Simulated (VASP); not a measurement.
# TaRh3 (Pm-3m) in VASP: a series of runs

Runs on TaRh3. Level: r2SCAN. Tasks: single point.

Program: VASP 6.6.1. These are calculated values, not measurements. Logs are shortened: lines on timing, memory, paths and dates and some standing lists are left out, and cuts for length are marked.

## 1. The cell of the first run

The structure is cubic, space group Pm-3m (No. 221). The conventional cell has a = 3.860 Å, b = 3.860 Å, c = 3.860 Å, α = 90.00°, β = 90.00°, γ = 90.00°. Within 3.6 Å of Ta (site symmetry m-3m) lie 12 Rh at 2.73 Å. Rh (site symmetry 4/mmm) has 4 Ta at 2.73 Å and 8 Rh at 2.73 Å within 3.6 Å.

## 2. Single point, r2SCAN

Contents of POSCAR:

```
TaRh3
1.0
    3.8600000000      0.0000000000      0.0000000000
    0.0000000000      3.8600000000      0.0000000000
    0.0000000000      0.0000000000      3.8600000000
Ta Rh
1 3
Direct
    0.0000000000      0.0000000000      0.0000000000
    0.0000000000      0.5000000000      0.5000000000
    0.5000000000      0.0000000000      0.5000000000
    0.5000000000      0.5000000000      0.0000000000
```

Contents of INCAR.step1:

```
SYSTEM = TaRh3
PREC = Accurate
ENCUT = 520
ISMEAR = 0
SIGMA = 0.1
LREAL = .FALSE.
LASPH = .TRUE.
NELM = 80
NBANDS = 36
GGA = PE
ALGO = Normal
EDIFF = 1E-4
LWAVE = .TRUE.
LCHARG = .FALSE.
```

Contents of INCAR.step2:

```
SYSTEM = TaRh3
PREC = Accurate
ENCUT = 520
EDIFF = 1E-6
ISMEAR = 0
SIGMA = 0.1
LREAL = .FALSE.
LASPH = .TRUE.
NELM = 80
ALGO = Normal
ISIF = 2
LWAVE = .FALSE.
LCHARG = .FALSE.
METAGGA = R2SCAN
LMIXTAU = .TRUE.
NBANDS = 36
ISTART = 1
```

Contents of KPOINTS:

```
regular mesh
0
G
  6 6 6
  0 0 0
```

Potentials or basis: VASP PAW PBE potentials, release 64 (Ta_pv, Rh_pv).

On the command line:

```console
> cat potpaw_PBE.64/Ta_pv/POTCAR potpaw_PBE.64/Rh_pv/POTCAR > POTCAR
> cp INCAR.step1 INCAR
> mpirun -np 1 vasp_std > vasp.out
> cp INCAR.step2 INCAR
> mpirun -np 1 vasp_std > vasp.out
```

OUTCAR:

```text
SYSTEM = TaRh3
   PREC = Accurate
   ENCUT = 520
   EDIFF = 1E-6
   ISMEAR = 0
   LREAL = .FALSE.
   LASPH = .TRUE.
   NELM = 80
   ISIF = 2
   METAGGA = R2SCAN
   ISTART = 1

 ion  position               nearest neighbor table
   1  0.000  0.000  0.000-   2 2.73   3 2.73   4 2.73   2 2.73   3 2.73   2 2.73   4 2.73   2 2.73
                             3 2.73   4 2.73   3 2.73   4 2.73
   2  0.000  0.500  0.500-   1 2.73   3 2.73   4 2.73   1 2.73   4 2.73   1 2.73   3 2.73   1 2.73
                             3 2.73   4 2.73   4 2.73   3 2.73
   3  0.500  0.000  0.500-   1 2.73   2 2.73   4 2.73   1 2.73   4 2.73   2 2.73   4 2.73   4 2.73
                             1 2.73   2 2.73   1 2.73   2 2.73
   4  0.500  0.500  0.000-   1 2.73   2 2.73   3 2.73   2 2.73   3 2.73   1 2.73   3 2.73   3 2.73
                             1 2.73   2 2.73   2 2.73   1 2.73

  LATTYP: Found a simple cubic cell.
 ALAT       =     3.8600000000

  Lattice vectors:

 A1 = (   3.8600000000,   0.0000000000,   0.0000000000)
 A2 = (   0.0000000000,   3.8600000000,   0.0000000000)
 A3 = (   0.0000000000,   0.0000000000,   3.8600000000)

Analysis of symmetry for initial positions (statically):
=====================================================================
 Subroutine PRICEL returns:
 Original cell was already a primitive cell.

 Routine SETGRP: Setting up the symmetry group for a
 simple cubic supercell.

 Subroutine GETGRP returns: Found 48 space group operations
 (whereof 48 operations were pure point group operations)
 out of a pool of 48 trial point group operations.

The static configuration has the point symmetry O_h .

Analysis of symmetry for dynamics (positions and initial velocities):
=====================================================================
 Subroutine PRICEL returns:
 Original cell was already a primitive cell.

 Routine SETGRP: Setting up the symmetry group for a
 simple cubic supercell.

 Subroutine GETGRP returns: Found 48 space group operations
 (whereof 48 operations were pure point group operations)
 out of a pool of 48 trial point group operations.

The dynamic configuration has the point symmetry O_h .

 Subroutine INISYM returns: Found 48 space group operations
 (whereof 48 operations are pure point group operations),
 and found     1 'primitive' translations

----------------------------------------------------------------------------------------

                                     Primitive cell

  volume of cell :      57.5125

  direct lattice vectors                    reciprocal lattice vectors
     3.860000000  0.000000000  0.000000000     0.259067358  0.000000000  0.000000000
     0.000000000  3.860000000  0.000000000     0.000000000  0.259067358  0.000000000
     0.000000000  0.000000000  3.860000000     0.000000000  0.000000000  0.259067358

  length of vectors
     3.860000000  3.860000000  3.860000000     0.259067358  0.259067358  0.259067358

  position of ions in fractional coordinates (direct lattice)
     0.000000000  0.000000000  0.000000000
     0.000000000  0.500000000  0.500000000
     0.500000000  0.000000000  0.500000000
     0.500000000  0.500000000  0.000000000

  ion indices of the primitive-cell ions
   primitive index   ion index
                 1           1
                 2           2
                 3           3
                 4           4

----------------------------------------------------------------------------------------

 KPOINTS: regular mesh

Automatic generation of k-mesh.
 Grid dimensions read from file:
 generate k-points for:    6    6    6

 Generating k-lattice:

  Cartesian coordinates                     Fractional coordinates (reciprocal lattice)
     0.043177893  0.000000000  0.000000000     0.166666667  0.000000000  0.000000000
     0.000000000  0.043177893  0.000000000     0.000000000  0.166666667  0.000000000
     0.000000000  0.000000000  0.043177893     0.000000000  0.000000000  0.166666667

  Length of vectors
     0.043177893  0.043177893  0.043177893

  Shift w.r.t. Gamma in fractional coordinates (k-lattice)
     0.000000000  0.000000000  0.000000000

 Subroutine IBZKPT returns following result:
 ===========================================

 Found     20 irreducible k-points:

 Following reciprocal coordinates:
            Coordinates               Weight
  0.000000  0.000000  0.000000      1.000000
  0.166667  0.000000  0.000000      6.000000
  0.333333  0.000000  0.000000      6.000000
  0.500000  0.000000  0.000000      3.000000
  0.166667  0.166667  0.000000     12.000000
  0.333333  0.166667  0.000000     24.000000
[... 12 lines left out ...]
  0.500000  0.500000  0.333333      6.000000
  0.500000  0.500000  0.500000      1.000000
   k-points           NKPTS =     20   k-points in BZ     NKDIM =     20   number of bands    NBANDS=     36
   number of dos      NEDOS =    301   number of ions     NIONS =      4
   total plane-waves  NPLWV =  27000
   dimension x,y,z NGX =    30 NGY =   30 NGZ =   30
   dimension x,y,z NGXF=    60 NGYF=   60 NGZF=   60
   ions per type =               1   3
   NGX,Y,Z   is equivalent  to a cutoff of  12.92, 12.92, 12.92 a.u.
   NGXF,Y,Z  is equivalent  to a cutoff of  25.84, 25.84, 25.84 a.u.
 SYSTEM =  TaRh3
   PREC   = accura    normal or accurate (medium, high low for compatibility)
   ISTART =      1    job   : 0-new  1-cont  2-samecut
   ICHARG =      0    charge: 1-file 2-atom 10-const
   ISPIN  =      1    spin polarized calculation?
   LNONCOLLINEAR =      F non collinear calculations
   LSORBIT =      F    spin-orbit coupling
   LASPH  =      T    aspherical Exc in radial PAW
   ENCUT  =  520.0 eV  38.22 Ry    6.18 a.u.   7.18  7.18  7.18*2*pi/ulx,y,z
   NELM   =     80;   NELMIN=  2; NELMDL=  0     # of ELM steps
   EDIFF  = 0.1E-05   stopping-criterion for ELM
   LREAL  =      F    real-space projection
   EDIFFG = 0.1E-04   stopping-criterion for IOM
   NSW    =      0    number of steps for IOM
   IBRION =     -1    ionic relax: 0-MD 1-quasi-New 2-CG
   NFREE  =      0    steps in history (QN), initial steepest desc. (CG)
   ISIF   =      2    stress and relaxation
   ISYM   =      2    0-nonsym 1-usesym 2-fastsym
   POTIM  = 0.5000    time-step for ionic-motion
   TEBEG  =    0.0;   TEEND  =   0.0 temperature during run
   PSTRESS=    0.0 pullay stress
   NELECT =      56.0000    total number of electrons
   NUPDOWN=      -1.0000    fix difference up-down
   EMIN   =  10.00;   EMAX   =-10.00  energy-range for DOS
   EFERMI =   0.00;   METHOD = LEGACY
   ISMEAR =     0;   SIGMA  =   0.10  broadening in eV -4-tet -1-fermi 0-gaus
   EFERMI_NEDOS =   21; number of points for ismear=-14 and -15
   IALGO  =     38    algorithm
   IMIX   =      4    mixing-type and parameters
     AMIX     =   0.40;   BMIX     =  1.00
     AMIX_MAG =   1.60;   BMIX_MAG =  1.00
  volume/ion in A,a.u.               =      14.38        97.03
  Fermi-wavevector in a.u.,A,eV,Ry     =   1.622620  3.066307 35.822728  2.632896
  Thomas-Fermi vector in A             =   2.716204
   LORBIT       =      0    0 simple, 1 ext, 2 COOP (PROOUT), +10 PAW based schemes
   METAGGA = R2SCAN    functional components
   LHFCALC =     F    Hartree Fock is set to
   AEXX    =    0.0000 exact exchange contribution
   IVDW    =     0    specifies the selected vdW correction
   LEPSILON=     F    determine dielectric tensor
   LRPA    =     F    only Hartree local field effects (RPA)
 non-spin polarized calculation
 Gauss-broadening in eV      SIGMA  =   0.10
  energy-cutoff  :      520.00
  volume of cell :       57.51
 maximum number of plane-waves:      1596
 NGX is ok and might be reduce to    30
   NGX = 15   NGY = 15   NGZ = 15

 number of electron      56.0000042 magnetization

 Free energy of the ion-electron system (eV)
  ---------------------------------------------------
  ext. energy  EPLUGINS =         0.00000000
  ---------------------------------------------------
  free energy    TOTEN  =      -123.56547462 eV

  energy without entropy =     -123.55269971  energy(sigma->0) =     -123.55908716

 E-fermi :  10.3644     XC(G=0): -15.0181

 val. band max:       10.3586951975   @ k =   0.1667   0.0000   0.0000
 cond. band min:      10.4696904262   @ k =   0.1667   0.1667   0.1667
 fundamental gap:      0.1109952287
 Fermi energy:        10.3644370874

 k-point     1 :       0.0000    0.0000    0.0000
  band No.  band energies     occupation
      1     -37.8160      2.00000
      2     -37.8160      2.00000
      3     -37.8160      2.00000
      4     -37.5695      2.00000
      5     -37.5695      2.00000
      6     -37.5695      2.00000
[... 28 lines left out ...]
     35      14.9924      0.00000
     36      14.9924      0.00000

 k-point     2 :       0.1667    0.0000    0.0000
  band No.  band energies     occupation
      1     -37.7978      2.00000
      2     -37.7978      2.00000
      3     -37.7878      2.00000
      4     -37.5753      2.00000
      5     -37.5753      2.00000
      6     -37.5715      2.00000
[... 28 lines left out ...]
     35      16.4298      0.00000
     36      16.4298      0.00000

 k-point     3 :       0.3333    0.0000    0.0000
  band No.  band energies     occupation
      1     -37.7532      2.00000
      2     -37.7532      2.00000
      3     -37.7143      2.00000
      4     -37.5947      2.00000
      5     -37.5947      2.00000
      6     -37.5755      2.00000
[... 28 lines left out ...]
     35      18.7180      0.00000
     36      18.7180      0.00000

 k-point     4 :       0.5000    0.0000    0.0000
  band No.  band energies     occupation
      1     -37.7218      2.00000
      2     -37.7218      2.00000
      3     -37.6541      2.00000
      4     -37.6133      2.00000
      5     -37.6133      2.00000
      6     -37.5775      2.00000
[... 28 lines left out ...]
     35      20.5032      0.00000
     36      20.5032      0.00000

 k-point     5 :       0.1667    0.1667    0.0000
  band No.  band energies     occupation
      1     -37.8032      2.00000
      2     -37.7796      2.00000
      3     -37.7459      2.00000
      4     -37.6053      2.00000
      5     -37.5796      2.00000
      6     -37.5468      2.00000
[... 499 lines left out ...]
 k-point    18 :       0.5000    0.3333    0.3333
  band No.  band energies     occupation
      1     -37.8322      2.00000
      2     -37.8001      2.00000
      3     -37.7949      2.00000
      4     -37.7580      2.00000
      5     -37.4735      2.00000
      6     -37.4425      2.00000
[... 28 lines left out ...]
     35      15.4726      0.00000
     36      15.9008      0.00000

 k-point    19 :       0.5000    0.5000    0.3333
  band No.  band energies     occupation
      1     -37.8466      2.00000
      2     -37.8258      2.00000
      3     -37.8000      2.00000
      4     -37.8000      2.00000
      5     -37.4372      2.00000
      6     -37.4372      2.00000
[... 28 lines left out ...]
     35      14.6382      0.00000
     36      15.0567      0.00000

 k-point    20 :       0.5000    0.5000    0.5000
  band No.  band energies     occupation
      1     -37.8806      2.00000
      2     -37.8289      2.00000
      3     -37.8289      2.00000
      4     -37.8289      2.00000
      5     -37.4100      2.00000
      6     -37.4100      2.00000
[... 28 lines left out ...]
     35      14.1859      0.00000
     36      14.1859      0.00000

------------------------ aborting loop because EDIFF is reached ----------------------------------------

  FORCE on cell =-STRESS in cart. coord.  units (eV):
  Direction    XX          YY          ZZ          XY          YZ          ZX
  --------------------------------------------------------------------------------------
  -------------------------------------------------------------------------------------
  Total        0.7928160      0.7928160      0.7928160      0.0000000      0.0000000     -0.0000000
  in kB       22.0862037     22.0862037     22.0862037      0.0000000      0.0000000     -0.0000000
  external PRESSURE =      22.0862037 kB  Pullay stress =       0.0000000 kB

 VOLUME and BASIS-vectors are now :
 -----------------------------------------------------------------------------
  energy-cutoff  :      520.00
  volume of cell :       57.51
      direct lattice vectors                 reciprocal lattice vectors
     3.860000000  0.000000000  0.000000000     0.259067358  0.000000000  0.000000000
     0.000000000  3.860000000  0.000000000     0.000000000  0.259067358  0.000000000
     0.000000000  0.000000000  3.860000000     0.000000000  0.000000000  0.259067358

 POSITION                                       TOTAL-FORCE (eV/Angst)
 -----------------------------------------------------------------------------------
      0.00000      0.00000      0.00000         0.000000      0.000000      0.000000
      0.00000      1.93000      1.93000         0.000000      0.000000      0.000000
      1.93000      0.00000      1.93000         0.000000      0.000000      0.000000
      1.93000      1.93000      0.00000         0.000000      0.000000      0.000000
 -----------------------------------------------------------------------------------
    total drift:                                0.000000      0.000000     -0.000000

  FREE ENERGIE OF THE ION-ELECTRON SYSTEM (eV)
  ---------------------------------------------------
  free  energy   TOTEN  =      -123.5654746240 eV

  energy  without entropy=     -123.5526997055  energy(sigma->0) =     -123.55908716
```

It took 2.6 min on 1 thread of Intel Xeon 8259CL, shared host; peak memory 0.19 GiB.

What came out:

* Free energy: -123.5655 eV
* Pressure: 2.2 GPa
* Band gap on the k mesh: zero (bands 28 and 29 overlap by 2.04 eV)

Caveat: the PAW data sets were made with another functional, which shifts forces and pressure a little; spin-orbit coupling is left out, which moves the levels of the heavy elements.

(Continued in part 2 of 2.)

The gap in the log of VASP goes by the Fermi energy; the results here count the filled bands.